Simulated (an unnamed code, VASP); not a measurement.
# Te2Pd in two plane-wave programs

One calculation is typed for both programs; each brings its own data sets. How far apart do they land? The structure shown is the end of the unnamed-code relaxation below.

Main program and level: unnamed code; plane waves, with VASP 6.6.1 beside it; LDA.

### Step 1. Starting point

The cell holds 3 atoms: 2 Te and 1 Pd. Its edges and angles: a = 3.927 Å, b = 3.927 Å, c = 29.276 Å, α = 90.0°, β = 90.0°, γ = 120.0°. Vacuum lies along c. The height across the vacuum is the one that the program set for its solve, not the one typed.

### Step 2. The unnamed code: relaxation, LDA

The unnamed code runs on its default PAW (the set named soft_2) files.

This run makes the geometry at which the two programs are then compared.

The input, input.yaml:

```yaml
crystal:
  lattice:
    - [3.9913087489, 2.9e-09, 0.0]
    - [-1.995654377, 3.4565747695, 0.0]
    - [0.0, 0.0, 18.6485]
  atoms:
    - { symbol: Te, position: [0.0, 0.0, 0.57340769] }
    - { symbol: Te, position: [0.6666666667, 0.3333333333, 0.42659231] }
    - { symbol: Pd, position: [0.3333333333, 0.6666666667, 0.5] }
  periodic: [true, true, false]
kpoints:
  mp_grid: { grid: [7, 7, 1] }
scf:
  occupations: { method: fermi_dirac, width: 0.05 }
hamiltonian:
  xc: lda
output:
  forces: true
  stress: true
relax:
  f_tol: 0.02
  max_steps: 50
  cell: {}
```

Command:

```bash
> dft run input.yaml --threads 1 --pin off --max-ram 4096MiB --backend cpu --events-out ev --progress --plain --runs-dir out
```

Numbers of over 12 decimals in the logs are rounded to 6 here.

The program printed:

```text
Warning: crystal.periodic: the lattice vector that does not repeat stood 0.000° off the slab's normal, 18.648 Å along it as the deck builds it. The run solves the slab on a vector along the normal, 29.276 Å long, with every atom where it was (on the deck's vector they left 15.91 Å outside them, and the widest stretch free of ions among them is 1.37 Å). A fractional position that the run reports is one of the run's ce [...]
crystal.periodic: the lattice vector that does not repeat stood 0.000° off the slab's normal, 18.648 Å along it as the deck builds it. The run solves the slab on a vector along the normal, 29.276 Å long, with every atom where it was (on the deck's vector they left 15.91 Å outside them, and the widest stretch free of ions among them is 1.37 Å). A fractional position that the run reports is one of the run's cell, which [...]
Engine: dft, aarch64-unknown-linux-gnu
Pseudopotentials: kind: paw
Pseudopotential: Te, paw, valence charge 16, recommended cutoff 420 eV (normal), Te.paw
Pseudopotential: Pd, paw, valence charge 18, recommended cutoff 420 eV (normal), Pd.paw
Functional definition: SPW92
  exchange = slater_x
  correlation = pw_c
Crystal: 3 atoms, lattice volume = 403.896 Å³
Basis set: ecut = 420 eV, 7981 PW (Γ)
Bands: 30, of which v1, the nominal top of the filled ones, is band 25 counted from 1 (24 counted from 0)
Symmetry: 12 space group operations
Space group: P-3m1 (ITA 164), of the structure as read, at distance tolerance 7.4e-5 Å
k-points: 8 of 49
Non-local potential: Te, projectors of the file, l = 0: 2, l = 1: 2, l = 2: 2, l = 3: 2
Non-local potential: Pd, projectors of the file, l = 0: 2, l = 1: 2, l = 2: 2, l = 3: 1
PAW form: soft (Blöchl's): semilocal exchange-correlation on the pseudo side does not see the compensation charge
PAW frozen core: Te, regenerated for the run's functional, and the local potential with it (the file was generated under x = pbe(κ = 0.804, μ = 0.219515), c = pbe(β = 0.066725))
PAW frozen core: Pd, regenerated for the run's functional, and the local potential with it (the file was generated under x = pbe(κ = 0.804, μ = 0.219515), c = pbe(β = 0.066725))
PAW one-centre angular grid: Te, 590 points (default); XC on 64 Gauss nodes
PAW one-centre angular grid: Pd, 590 points (default); XC on 64 Gauss nodes
Initial density: superposition of atomic densities (neutral atoms: chi_scale 0, normalization atom), corrected by the library's trained network
Initial wavefunctions: pseudopotential atomic-orbital guess
Functional: x = slater, c = lda
SCF iter   1: F=—  HF=-20499.520016 eV  |F-HF|=—  |Δ(HF+E_count)|=         —  Δρ=4.38e-3  dr2=8.84e-2  ethr=1.77e-3  ⟨swp⟩=15.9  Hψ=1759  notcnv=0
[...]
Crystal: 3 atoms, lattice volume = 395.420 Å³
Basis set: ecut = 420 eV, 7813 PW (Γ)
iter 1 solved again at ethr=1.95e-5 eV; its pass at ethr=3.10e-3 eV (dr2=9.74e-3 eV) is discarded
SCF iter   1: F=—  HF=-20499.536329 eV  |F-HF|=—  |Δ(HF+E_count)|=         —  Δρ=2.50e-3  dr2=1.18e-2  ethr=1.95e-5  ⟨swp⟩=3.5  Hψ=1611  notcnv=0
preconditioner: auto → LDOS  [insulator: Δε(μ)=0.340 eV  Ē_g=8.401 eV  σ=0.050 eV  W_gap=0.92  n_scr=48 (ndim 8)  ℏωp=8.8 eV  f_vac=0.768  D(μ)=0.18/eV (n_scr^D=2)  ε∞_Penn≈2.1  β→1.0]
SCF iter   2: F=—  HF=-20499.535549 eV  |F-HF|=—  |Δ(HF+E_count)|=   7.80e-4  Δρ=1.00e-3  dr2=8.52e-3  ethr=1.95e-5  ⟨swp⟩=3.1  Hψ=592  notcnv=0
SCF iter   3: F=—  HF=-20499.533488 eV  |F-HF|=—  |Δ(HF+E_count)|=   2.06e-3  Δρ=3.80e-4  dr2=1.56e-3  ethr=1.70e-5  ⟨swp⟩=3.0  Hψ=521  notcnv=0
SCF iter   4: F=—  HF=-20499.533169 eV  |F-HF|=—  |Δ(HF+E_count)|=   3.19e-4  Δρ=8.35e-5  dr2=5.25e-5  ethr=3.11e-6  ⟨swp⟩=3.8  Hψ=513  notcnv=0
SCF iter   5: F=—  HF=-20499.533167 eV  |F-HF|=—  |Δ(HF+E_count)|=   1.44e-6  Δρ=1.69e-5  dr2=2.61e-6  ethr=1.05e-7  ⟨swp⟩=3.1  Hψ=467  notcnv=0
SCF iter   6: F=—  HF=-20499.533135 eV  |F-HF|=—  |Δ(HF+E_count)|=   3.22e-5  Δρ=4.18e-6  dr2=9.58e-8  ethr=5.23e-9  ⟨swp⟩=3.6  Hψ=515  notcnv=0
SCF iter   7: F=—  HF=-20499.533135 eV  |F-HF|=—  |Δ(HF+E_count)|=   2.38e-9  Δρ=1.29e-6  dr2=3.72e-9  ethr=1.92e-10  ⟨swp⟩=3.8  Hψ=570  notcnv=0
SCF iter   8: F=—  HF=-20499.533135 eV  |F-HF|=—  |Δ(HF+E_count)|=   5.16e-9  Δρ=2.76e-7  dr2=2.65e-10  ethr=7.43e-12  ⟨swp⟩=3.2  Hψ=486  notcnv=0
SCF iter   9: F=-20499.533135 eV  HF=-20499.533135 eV  |F-HF|=2.18e-11  |Δ(HF+E_count)|=  2.26e-10  Δρ=5.47e-8  dr2=9.71e-12  ethr=1.00e-12  ⟨swp⟩=8.4  Hψ=1660  notcnv=0
SCF 3 converged in 9 iterations: F = -20499.533135 eV  dr2 = 9.71e-12
relax step   3: F+E_penalty+E_count = -20499.53313506 eV  Δ(F+E_penalty+E_count) = -3.194e-2 eV  max|allowed force component| = 4.031e-2 eV/Å  Δτ_max = 0.0161 Å  P = -0.485 N/m  Ω = 395.420 Å³  energy of the carried Pulay correction = +4.054e-4 eV  fix = [c, alpha, beta]  reactions: c -0.000 N/m  (9 SCF iters, accepted)
[...]
relax step   4: F+E_penalty+E_count = -20499.53517887 eV  Δ(F+E_penalty+E_count) = -2.044e-3 eV  max|allowed force component| = 2.406e-2 eV/Å  Δτ_max = 0.0048 Å  P = +0.004 N/m  Ω = 391.653 Å³  energy of the carried Pulay correction = +5.884e-4 eV  fix = [c, alpha, beta]  reactions: c +0.000 N/m  (5 SCF iters, dr2 threshold 3.00e-7 eV, accepted)
[...]
relax step   5: F+E_penalty+E_count = -20499.53532691 eV  Δ(F+E_penalty+E_count) = -1.480e-4 eV  max|allowed force component| = 5.458e-3 eV/Å  Δτ_max = 0.0041 Å  P = +0.005 N/m  Ω = 390.962 Å³  energy of the carried Pulay correction = +6.221e-4 eV  fix = [c, alpha, beta]  reactions: c +0.000 N/m  (5 SCF iters, dr2 threshold 3.62e-8 eV, accepted)
[...]
relax step   6: F+E_penalty+E_count = -20499.53467726 eV  Δ(F+E_penalty+E_count) = +6.496e-4 eV  max|allowed force component| = 5.512e-3 eV/Å  Δτ_max = 0.0000 Å  P = +0.005 N/m  Ω = 390.962 Å³  fix = [c, alpha, beta]  reactions: c +0.000 N/m  stress off target by 4.69e-3 N/m on what of the cell is left free  SCF on the basis re-selected at this cell (its energy is not comparable with the rows above)  (5 SCF iters)
basis re-selected at this cell: Δ(F+E_penalty+E_count) = +6.496e-4 eV, ΔP = +0.000 N/m vs the last step (what re-selecting the basis moved, of the pressure what is left beyond the Pulay correction that the steps carried, after the strain that the cell walked since its last selection, with what the two solves' SCF thresholds leave and, on support functions, any second-order correction that the steps lacked; it is no m [...]
SCF converged after 5 iterations
Free energy (F): -20499.534677 eV
Harris-Foulkes:  -20499.534677 eV  (|F-HF|=1.06e-10)
Internal energy: -20499.531145 eV  (E = F + TS)
E sigma→0 (E₀):  -20499.532911 eV
Entropy (-TS):   -0.003532 eV (-1.177 meV/atom)
Fermi energy:    -4.637427 eV
--- Per-component energies (eV) ---
  E_band       = -1565.843912
  E_kinetic    = 878.882954
  E_local      = -105380.765066  (includes V_loc(G=0)·N_el)
  E_nonlocal   = -387.630854
  E_hartree    = 52421.493889
  E_xc         = -416.175534
  E_vxc        = -422.118919  (∫ρ·V_xc dr)
  E_paw        = -12642.927394  (= ΣΔE_a)
  E_vpaw       = -1097.199787  (= ΣTr[D̂ρ^β])
  E_aug_tail   = -0.000209  (compensation charges beyond the density's cutoff)
  E_ewald      = 45025.553012
  E_core_change = 2.038056  (= ΣΔE_core)
  E_smearing   = -0.003532  (= −TS)
  E_closure    = 0.000000  (closes the sum)
  Σ components = -20499.534677   (vs F -20499.534677, Δ=0.00e0)
--- Forces (eV/Å), atoms counted from 1 ---
  atom   1  Te    -0.00000000     0.00000000     0.00551188
  atom   2  Te     0.00000000    -0.00000000    -0.00551188
  atom   3  Pd     0.00000000     0.00000000     0.00000000
  max |Σ_I F_I| component: 1.81e-20 eV/Å
--- 2D stress c σ (N/m, compression-positive) ---
        0.004694      -0.000000       0.000000
       -0.000000       0.004694       0.000000
        0.000000       0.000000       0.000000
  P = ½ c Tr σ = 0.0047 N/m
--- Relaxed structure (5 steps of the walk, 4 accepted, 1 SCFs on fresh bases) ---
  F+E_penalty+E_count = -20499.53467726 eV   max|allowed force component| = 5.512e-3 eV/Å   (the final SCF, on the basis selected at the relaxed cell)
  cell:  # Å, volume = 390.9625 Å³
    - [3.926884, 2.8750741767105836e-9, 0]
    - [-1.963442, 3.400781, 0]
    - [0, 0, 29.27577322786]
  atoms:
    - { symbol: Te, position: [0, 0, 0.365010] }
    - { symbol: Te, position: [0.666667, 0.333333, 0.271984] }
    - { symbol: Pd, position: [0.333333, 0.666667, 0.318497] }
```

The job ended after 31 s (1 thread of Arm Neoverse V2, shared host; peak memory 0.49 GiB).

### Step 3. VASP: single point, LDA

The same cell, functional (in two slightly different forms), mesh and smearing now go to VASP, with its own data sets.

Lines of VASP's logs that name or quote its potential files are left out.

The input, INCAR:

```
SYSTEM = Te2Pd
ALGO     = Normal         ! electronic algorithm
DIPOL    = 0.5 0.5 0.318
EDIFF    = 1E-7           ! SCF threshold, eV
ENCUT    = 520            ! plane-wave cutoff, eV
IDIPOL   = 3            
ISIF     = 2              ! what is computed and relaxed
ISMEAR   = -1             ! smearing method
LASPH    = .True.         ! aspherical terms in the spheres
LCHARG   = .False.        ! write CHGCAR
LDIPOL   = .True.       
LREAL    = .False.        ! projectors in reciprocal space
LWAVE    = .False.        ! write WAVECAR
NBANDS   = 18             ! bands
NELM     = 100            ! most SCF steps
PREC     = Accurate       ! precision mode
SIGMA    = 0.05           ! smearing width, eV
```

The input, POSCAR:

```
Te2Pd
1.0
    3.9268835825      0.0000000029      0.0000000000
   -1.9634417937      3.4007809387      0.0000000000
    0.0000000000      0.0000000000     29.2757732279
Te Pd
2 1
Direct
    0.0000000000      0.0000000000      0.3650099252
    0.6666666667      0.3333333333      0.2719843518
    0.3333333333      0.6666666667      0.3184971385
```

The input, KPOINTS:

```
k-points
0
Gamma
  7 7 1
  0 0 0
```

The projector-augmented-wave data sets are Te and Pd (LDA family, release 64).

Command:

```bash
> mpirun -np 1 vasp_std > vasp.out
```

The program printed:

```text
[banner, memory and clock lines left out]
POSCAR found type information on POSCAR TePd
 POSCAR found :  2 types and       3 ions
 LDA part: xc-table for (Slater(with rela. corr.)+CA(PZ))
 , standard interpolation
 POSCAR, INCAR and KPOINTS ok, starting setup
 FFT: planning ... GRIDC
 FFT: planning ... GRID_SOFT
 FFT: planning ... GRID
 WAVECAR not read
 entering main loop
N       E                     dE             d eps       ncg     rms          rms(c)
DAV:   1     0.156431390078E+03    0.15643E+03   -0.65570E+03   288   0.841E+02
DAV:   2     0.156952952448E-01   -0.15642E+03   -0.14705E+03   424   0.151E+02
DAV:   3    -0.148021109674E+02   -0.14818E+02   -0.14517E+02   350   0.559E+01
DAV:   4    -0.151191136809E+02   -0.31700E+00   -0.31682E+00   462   0.942E+00
DAV:   5    -0.151226471038E+02   -0.35334E-02   -0.35334E-02   436   0.948E-01    0.112E+01
DAV:   6    -0.148562143839E+02    0.26643E+00   -0.23477E+00   326   0.149E+01    0.694E+00
DAV:   7    -0.147955838981E+02    0.60630E-01   -0.14807E+00   340   0.131E+01    0.339E+00
DAV:   8    -0.146627882513E+02    0.13280E+00   -0.33492E-01   336   0.630E+00    0.534E-01
DAV:   9    -0.146621546159E+02    0.63364E-03   -0.37746E-02   378   0.123E+00    0.275E-01
DAV:  10    -0.146620719048E+02    0.82711E-04   -0.12497E-03   388   0.276E-01    0.194E-01
DAV:  11    -0.146622345016E+02   -0.16260E-03   -0.14702E-04   384   0.809E-02    0.708E-02
DAV:  12    -0.146622893037E+02   -0.54802E-04   -0.13920E-04   378   0.109E-01    0.206E-02
DAV:  13    -0.146624167236E+02   -0.12742E-03   -0.35075E-05   342   0.314E-02    0.112E-02
DAV:  14    -0.146625604749E+02   -0.14375E-03   -0.29487E-05   344   0.184E-02    0.895E-03
[...]
DAV:  18    -0.146627092069E+02   -0.18471E-04   -0.10624E-06   330   0.438E-03    0.244E-03
DAV:  19    -0.146627129093E+02   -0.37024E-05   -0.88053E-08   318   0.102E-03    0.315E-03
DAV:  20    -0.146627165779E+02   -0.36687E-05   -0.21290E-07   296   0.386E-03    0.117E-03
DAV:  21    -0.146627179687E+02   -0.13908E-05   -0.42081E-08   314   0.937E-04    0.108E-03
DAV:  22    -0.146627181422E+02   -0.17350E-06   -0.95047E-09   320   0.970E-04    0.620E-04
DAV:  23    -0.146627189650E+02   -0.82277E-06   -0.18269E-08   256   0.884E-04    0.386E-04
DAV:  24    -0.146627192378E+02   -0.27288E-06   -0.47252E-09   300   0.360E-04    0.465E-04
DAV:  25    -0.146627192818E+02   -0.43948E-07   -0.14736E-11   330   0.173E-04
   1 F= -.14662719E+02 E0= -.14660853E+02  d E =-.373318E-02
```

(Continued in part 2 of 2.)

[Lines on the potential files, build, host, timing and source positions are cut from VASP's logs without a mark.]

[Logs are printed without paths, hosts, clocks, repeated set-up lines and the standing remarks that a program may print on its own settings, such as how far it seeks lower states.]

[Hosts, paths, dates, database ids (printed as entryN), source tags and the programs' standing remarks are cut or masked in the printed files.]

[VASP runs that did not converge can be left out without a line of their own.]
